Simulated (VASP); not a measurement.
# As3Ir (Im-3) in VASP: single point with LDA

Aim: the single point of As3Ir with LDA.

All numbers are computed with VASP 6.6.1; they aren't measurements. Logs are shortened: lines on timing, memory, paths and dates and some standing lists are left out, and cuts for length are marked.

**1. The cell of the first run**

Symmetry: Im-3, No. 204, cubic system. The conventional cell has a = 8.434 Å, b = 8.434 Å, c = 8.434 Å, α = 90.00°, β = 90.00°, γ = 90.00°. Within 3.3 Å of As (site symmetry m) lie 2 Ir at 2.43 Å and 6 As at 2.46 to 3.25 Å. Ir (site symmetry -3) has 6 As at 2.43 Å within 3.2 Å.

**2. Single point, LDA**

INCAR

```
SYSTEM = As3Ir
PREC = Accurate ; ENCUT = 520
EDIFF = 1E-6 ; ISMEAR = -1
SIGMA = 0.05 ; LREAL = Auto
LASPH = .True. ; NELM = 80
ALGO = Normal ; ISIF = 2
LWAVE = .False. ; LCHARG = .False.
GGA = CA ; NBANDS = 62
```

KPOINTS

```
regular mesh
0
Gamma
  6 6 6
  0 0 0
```

POSCAR

```
As3Ir
1.0
   -4.2169398505      4.2169398505      4.2169398505
    4.2169398505     -4.2169398505      4.2169398505
    4.2169398505      4.2169398505     -4.2169398505
As Ir
12 4
Direct
    0.4937824990      0.1458875096      0.3478949894
    0.7979925202      0.1458875096      0.6521050106
    0.5062175010      0.8541124904      0.6521050106
    0.2020074798      0.8541124904      0.3478949894
    0.3478949894      0.4937824990      0.1458875096
    0.6521050106      0.7979925202      0.1458875096
    0.6521050106      0.5062175010      0.8541124904
    0.3478949894      0.2020074798      0.8541124904
    0.1458875096      0.3478949894      0.4937824990
    0.1458875096      0.6521050106      0.7979925202
    0.8541124904      0.6521050106      0.5062175010
    0.8541124904      0.3478949894      0.2020074798
    0.5000000000      0.5000000000      0.5000000000
    0.0000000000      0.0000000000      0.5000000000
    0.5000000000      0.0000000000      0.0000000000
    0.0000000000      0.5000000000      0.0000000000
```

Potentials or basis: VASP PAW LDA potentials, release 64 (As, Ir).

Command:

```
$ cat potpaw_LDA.64/As/POTCAR potpaw_LDA.64/Ir/POTCAR > POTCAR
$ mpirun -np 1 vasp_std > vasp.out
```

OUTCAR:

```text
SYSTEM = As3Ir
   PREC = Accurate
   ENCUT = 520
   EDIFF = 1E-6
   ISMEAR = -1
   LREAL = Auto
   LASPH = .True.
   NELM = 80
   ISIF = 2
   GGA = CA

 ion  position               nearest neighbor table
   1  0.494  0.146  0.348-  13 2.43  15 2.43   4 2.46   2 2.57
   2  0.798  0.146  0.652-  16 2.43  14 2.43   3 2.46   1 2.57
   3  0.506  0.854  0.652-  13 2.43  15 2.43   2 2.46   4 2.57
   4  0.202  0.854  0.348-  16 2.43  14 2.43   1 2.46   3 2.57
   5  0.348  0.494  0.146-  13 2.43  16 2.43   8 2.46   6 2.57
   6  0.652  0.798  0.146-  14 2.43  15 2.43   7 2.46   5 2.57
   7  0.652  0.506  0.854-  13 2.43  16 2.43   6 2.46   8 2.57
   8  0.348  0.202  0.854-  14 2.43  15 2.43   5 2.46   7 2.57
   9  0.146  0.348  0.494-  13 2.43  14 2.43  12 2.46  10 2.57
  10  0.146  0.652  0.798-  15 2.43  16 2.43  11 2.46   9 2.57
  11  0.854  0.652  0.506-  13 2.43  14 2.43  10 2.46  12 2.57
  12  0.854  0.348  0.202-  15 2.43  16 2.43   9 2.46  11 2.57
  13  0.500  0.500  0.500-   1 2.43   3 2.43   5 2.43   7 2.43   9 2.43  11 2.43
  14  0.000  0.000  0.500-   6 2.43   8 2.43   9 2.43  11 2.43   2 2.43   4 2.43
  15  0.500  0.000  0.000-  10 2.43  12 2.43   1 2.43   3 2.43   6 2.43   8 2.43
  16  0.000  0.500  0.000-   2 2.43   4 2.43   5 2.43   7 2.43  10 2.43  12 2.43

  LATTYP: Found a body centered cubic cell.
 ALAT       =     8.4338797010

  Lattice vectors:

 A1 = (  -4.2169398505,   4.2169398505,   4.2169398505)
 A2 = (   4.2169398505,  -4.2169398505,   4.2169398505)
 A3 = (   4.2169398505,   4.2169398505,  -4.2169398505)

Analysis of symmetry for initial positions (statically):
=====================================================================
 Subroutine PRICEL returns:
 Original cell was already a primitive cell.

 Routine SETGRP: Setting up the symmetry group for a
 body centered cubic supercell.

 Subroutine GETGRP returns: Found 24 space group operations
 (whereof 24 operations were pure point group operations)
 out of a pool of 48 trial point group operations.

The static configuration has the point symmetry T_h .

Analysis of symmetry for dynamics (positions and initial velocities):
=====================================================================
 Subroutine PRICEL returns:
 Original cell was already a primitive cell.

 Routine SETGRP: Setting up the symmetry group for a
 body centered cubic supercell.

 Subroutine GETGRP returns: Found 24 space group operations
 (whereof 24 operations were pure point group operations)
 out of a pool of 48 trial point group operations.

The dynamic configuration has the point symmetry T_h .

 Subroutine INISYM returns: Found 24 space group operations
 (whereof 24 operations are pure point group operations),
 and found     1 'primitive' translations

----------------------------------------------------------------------------------------

                                     Primitive cell

  volume of cell :     299.9523

  direct lattice vectors                    reciprocal lattice vectors
    -4.216939851  4.216939851  4.216939851     0.000000000  0.118569393  0.118569393
     4.216939851 -4.216939851  4.216939851     0.118569393  0.000000000  0.118569393
     4.216939851  4.216939851 -4.216939851     0.118569393  0.118569393  0.000000000

  length of vectors
     7.303954074  7.303954074  7.303954074     0.167682444  0.167682444  0.167682444

  position of ions in fractional coordinates (direct lattice)
     0.493782499  0.145887510  0.347894989
     0.797992520  0.145887510  0.652105011
     0.506217501  0.854112490  0.652105011
     0.202007480  0.854112490  0.347894989
     0.347894989  0.493782499  0.145887510
     0.652105011  0.797992520  0.145887510
[... 8 lines left out ...]
     0.500000000  0.000000000  0.000000000
     0.000000000  0.500000000  0.000000000

  ion indices of the primitive-cell ions
   primitive index   ion index
                 1           1
                 2           2
                 3           3
                 4           4
                 5           5
                 6           6
[... 8 lines left out ...]
                15          15
                16          16

----------------------------------------------------------------------------------------

 KPOINTS: regular mesh

Automatic generation of k-mesh.
 Grid dimensions read from file:
 generate k-points for:    6    6    6

 Generating k-lattice:

  Cartesian coordinates                     Fractional coordinates (reciprocal lattice)
     0.000000000  0.019761566  0.019761566     0.166666667  0.000000000  0.000000000
     0.019761566  0.000000000  0.019761566     0.000000000  0.166666667  0.000000000
     0.019761566  0.019761566  0.000000000     0.000000000  0.000000000  0.166666667

  Length of vectors
     0.027947074  0.027947074  0.027947074

  Shift w.r.t. Gamma in fractional coordinates (k-lattice)
     0.000000000  0.000000000  0.000000000

 Subroutine IBZKPT returns following result:
 ===========================================

 Found     18 irreducible k-points:

 Following reciprocal coordinates:
            Coordinates               Weight
  0.000000  0.000000  0.000000      1.000000
  0.166667  0.000000  0.000000     12.000000
  0.333333  0.000000  0.000000     12.000000
  0.500000  0.000000  0.000000      6.000000
  0.166667  0.166667  0.000000     24.000000
  0.333333  0.166667  0.000000     24.000000
[... 10 lines left out ...]
  0.500000  0.500000  0.333333     12.000000
  0.500000  0.500000  0.500000      1.000000
   k-points           NKPTS =     18   k-points in BZ     NKDIM =     18   number of bands    NBANDS=     62
   number of dos      NEDOS =    301   number of ions     NIONS =     16
   total plane-waves  NPLWV = 157464
   dimension x,y,z NGX =    54 NGY =   54 NGZ =   54
   dimension x,y,z NGXF=   108 NGYF=  108 NGZF=  108
   ions per type =              12   4
   NGX,Y,Z   is equivalent  to a cutoff of  12.29, 12.29, 12.29 a.u.
   NGXF,Y,Z  is equivalent  to a cutoff of  24.58, 24.58, 24.58 a.u.
 SYSTEM =  As3Ir
   PREC   = accura    normal or accurate (medium, high low for compatibility)
   ISTART =      0    job   : 0-new  1-cont  2-samecut
   ICHARG =      2    charge: 1-file 2-atom 10-const
   ISPIN  =      1    spin polarized calculation?
   LNONCOLLINEAR =      F non collinear calculations
   LSORBIT =      F    spin-orbit coupling
   LASPH  =      T    aspherical Exc in radial PAW
   ENCUT  =  520.0 eV  38.22 Ry    6.18 a.u.  13.58 13.58 13.58*2*pi/ulx,y,z
   NELM   =     80;   NELMIN=  2; NELMDL= -5     # of ELM steps
   EDIFF  = 0.1E-05   stopping-criterion for ELM
   LREAL  =      T    real-space projection
   EDIFFG = 0.1E-04   stopping-criterion for IOM
   NSW    =      0    number of steps for IOM
   IBRION =     -1    ionic relax: 0-MD 1-quasi-New 2-CG
   NFREE  =      0    steps in history (QN), initial steepest desc. (CG)
   ISIF   =      2    stress and relaxation
   ISYM   =      2    0-nonsym 1-usesym 2-fastsym
   POTIM  = 0.5000    time-step for ionic-motion
   TEBEG  =    0.0;   TEEND  =   0.0 temperature during run
   PSTRESS=    0.0 pullay stress
   NELECT =      96.0000    total number of electrons
   NUPDOWN=      -1.0000    fix difference up-down
   EMIN   =  10.00;   EMAX   =-10.00  energy-range for DOS
   EFERMI =   0.00;   METHOD = LEGACY
   ISMEAR =    -1;   SIGMA  =   0.05  broadening in eV -4-tet -1-fermi 0-gaus
   EFERMI_NEDOS =   21; number of points for ismear=-14 and -15
   IALGO  =     38    algorithm
   IMIX   =      4    mixing-type and parameters
     AMIX     =   0.40;   BMIX     =  1.00
     AMIX_MAG =   1.60;   BMIX_MAG =  1.00
  volume/ion in A,a.u.               =      18.75       126.51
  Fermi-wavevector in a.u.,A,eV,Ry     =   1.119819  2.116151 17.061633  1.253995
  Thomas-Fermi vector in A             =   2.256461
   LORBIT       =      0    0 simple, 1 ext, 2 COOP (PROOUT), +10 PAW based schemes
   GGA     = CA    functional components
   LHFCALC =     F    Hartree Fock is set to
   AEXX    =    0.0000 exact exchange contribution
   IVDW    =     0    specifies the selected vdW correction
   LEPSILON=     F    determine dielectric tensor
   LRPA    =     F    only Hartree local field effects (RPA)
 non-spin polarized calculation
  energy-cutoff  :      520.00
  volume of cell :      299.95
 maximum number of plane-waves:      8128
   NGX = 27   NGY = 27   NGZ = 27

 number of electron      96.0000011 magnetization

 Free energy of the ion-electron system (eV)
  ---------------------------------------------------
  ext. energy  EPLUGINS =         0.00000000
  ---------------------------------------------------
  free energy    TOTEN  =      -113.13621868 eV

  energy without entropy =     -113.13465843  energy(sigma->0) =     -113.13543856

 E-fermi :   7.0281     XC(G=0): -10.9885

 val. band max:        7.0146446021   @ k =   0.0000   0.0000   0.0000
 cond. band min:       7.1920670608   @ k =   0.0000   0.0000   0.0000
 fundamental gap:      0.1774224587
 Fermi energy:         7.0281295454

 k-point     1 :       0.0000    0.0000    0.0000
  band No.  band energies     occupation
      1      -8.4271      2.00000
      2      -6.6288      2.00000
      3      -6.6288      2.00000
      4      -4.9990      2.00000
      5      -4.9990      2.00000
      6      -4.9990      2.00000
[... 52 lines left out ...]
     59       9.6886      0.00000
     60      10.2016      0.00000

 k-point     2 :       0.1667    0.0000    0.0000
  band No.  band energies     occupation
      1      -8.3273      2.00000
      2      -6.7171      2.00000
      3      -6.6406      2.00000
      4      -5.2574      2.00000
      5      -5.1480      2.00000
      6      -4.9907      2.00000
[... 52 lines left out ...]
     59       9.7741      0.00000
     60      10.0482      0.00000

 k-point     3 :       0.3333    0.0000    0.0000
  band No.  band energies     occupation
      1      -8.0429      2.00000
      2      -7.0403      2.00000
      3      -6.6637      2.00000
      4      -5.5739      2.00000
      5      -5.3444      2.00000
      6      -5.2323      2.00000
[... 881 lines left out ...]
      6      -5.9526      2.00000
[... 52 lines left out ...]
     59       9.9578      0.00000
     60      10.2501      0.00000

 k-point    18 :       0.5000    0.5000    0.5000
  band No.  band energies     occupation
      1      -7.2099      2.00000
      2      -7.2099      2.00000
      3      -6.3417      2.00000
      4      -6.2727      2.00000
      5      -6.2727      2.00000
      6      -6.2727      2.00000
[... 52 lines left out ...]
     59      10.0076      0.00000
     60      10.0076      0.00000
 [bands above 60 left out]

------------------------ aborting loop because EDIFF is reached ----------------------------------------

  FORCE on cell =-STRESS in cart. coord.  units (eV):
  Direction    XX          YY          ZZ          XY          YZ          ZX
  --------------------------------------------------------------------------------------
  -------------------------------------------------------------------------------------
  Total        1.5691091      1.5691091      1.5691091      0.0000000      0.0000000      0.0000000
  in kB        8.3813025      8.3813025      8.3813025      0.0000000      0.0000000      0.0000000
  external PRESSURE =       8.3813025 kB  Pullay stress =       0.0000000 kB

 VOLUME and BASIS-vectors are now :
 -----------------------------------------------------------------------------
  energy-cutoff  :      520.00
  volume of cell :      299.95
      direct lattice vectors                 reciprocal lattice vectors
    -4.216939851  4.216939851  4.216939851     0.000000000  0.118569393  0.118569393
     4.216939851 -4.216939851  4.216939851     0.118569393  0.000000000  0.118569393
     4.216939851  4.216939851 -4.216939851     0.118569393  0.118569393  0.000000000

 POSITION                                       TOTAL-FORCE (eV/Angst)
 -----------------------------------------------------------------------------------
      0.00000      2.93410      1.23040        -0.000000     -0.007744      0.002318
      0.00000      5.49978      1.23040        -0.000000      0.007744      0.002318
      4.21694      1.28284      2.98654        -0.000000      0.007744     -0.002318
      4.21694     -1.28284      2.98654        -0.000000     -0.007744     -0.002318
      1.23040      0.00000      2.93410         0.002318     -0.000000     -0.007744
      1.23040      0.00000      5.49978         0.002318      0.000000      0.007744
[... 8 lines left out ...]
     -2.10847      2.10847      2.10847        -0.000000     -0.000000      0.000000
      2.10847     -2.10847      2.10847        -0.000000     -0.000000      0.000000
 -----------------------------------------------------------------------------------
    total drift:                               -0.000000      0.000000     -0.000000

  FREE ENERGIE OF THE ION-ELECTRON SYSTEM (eV)
  ---------------------------------------------------
  free  energy   TOTEN  =      -113.1362186848 eV

  energy  without entropy=     -113.1346584269  energy(sigma->0) =     -113.13543856
```

Run time: 13 min. Hardware: 1 thread of Intel Xeon Platinum 8259CL at 2.50GHz (Skylake/Cascade Lake), shared host; peak memory 0.44 GiB.

Results:

| Property | Result |
| --- | --- |
| Free energy | -113.1362 eV |
| Pressure | 0.8 GPa |
| Largest force | 0.008 eV/Å |
| Band gap on the k mesh | 0.18 eV |

Forces on the atoms (eV/Å):
```
As   0.000 -0.008  0.002
As   0.000  0.008  0.002
As   0.000  0.008 -0.002
As   0.000 -0.008 -0.002
As   0.002  0.000 -0.008
As   0.002  0.000  0.008
As  -0.002  0.000  0.008
As  -0.002  0.000 -0.008
As  -0.008  0.002  0.000
As   0.008  0.002  0.000
As   0.008 -0.002  0.000
As  -0.008 -0.002  0.000
Ir   0.000  0.000  0.000
Ir   0.000  0.000  0.000
Ir   0.000  0.000  0.000
Ir   0.000  0.000  0.000
```

Levels at points of the mesh, in eV from the valence-band top:
| k point | band 44 | band 45 | band 46 | band 47 | band 48 | band 49 | band 50 | band 51 | band 52 | band 53 |
| --- | --- | --- | --- | --- | --- | --- | --- | --- | --- | --- |
| (0.00, 0.00, 0.00) | -1.91 | -1.57 | -1.57 | -1.45 | 0.00 | 0.18 | 0.18 | 0.18 | 0.68 | 0.68 |
| (0.50, 0.00, 0.00) | -2.02 | -1.93 | -1.76 | -1.51 | -1.41 | 0.45 | 0.64 | 0.96 | 1.02 | 1.24 |
| (0.50, 0.50, 0.50) | -2.67 | -2.67 | -2.25 | -2.25 | -2.25 | 0.74 | 0.74 | 0.74 | 1.23 | 1.23 |

Caveat: spin-orbit coupling is left out, which moves the levels of the heavy elements.
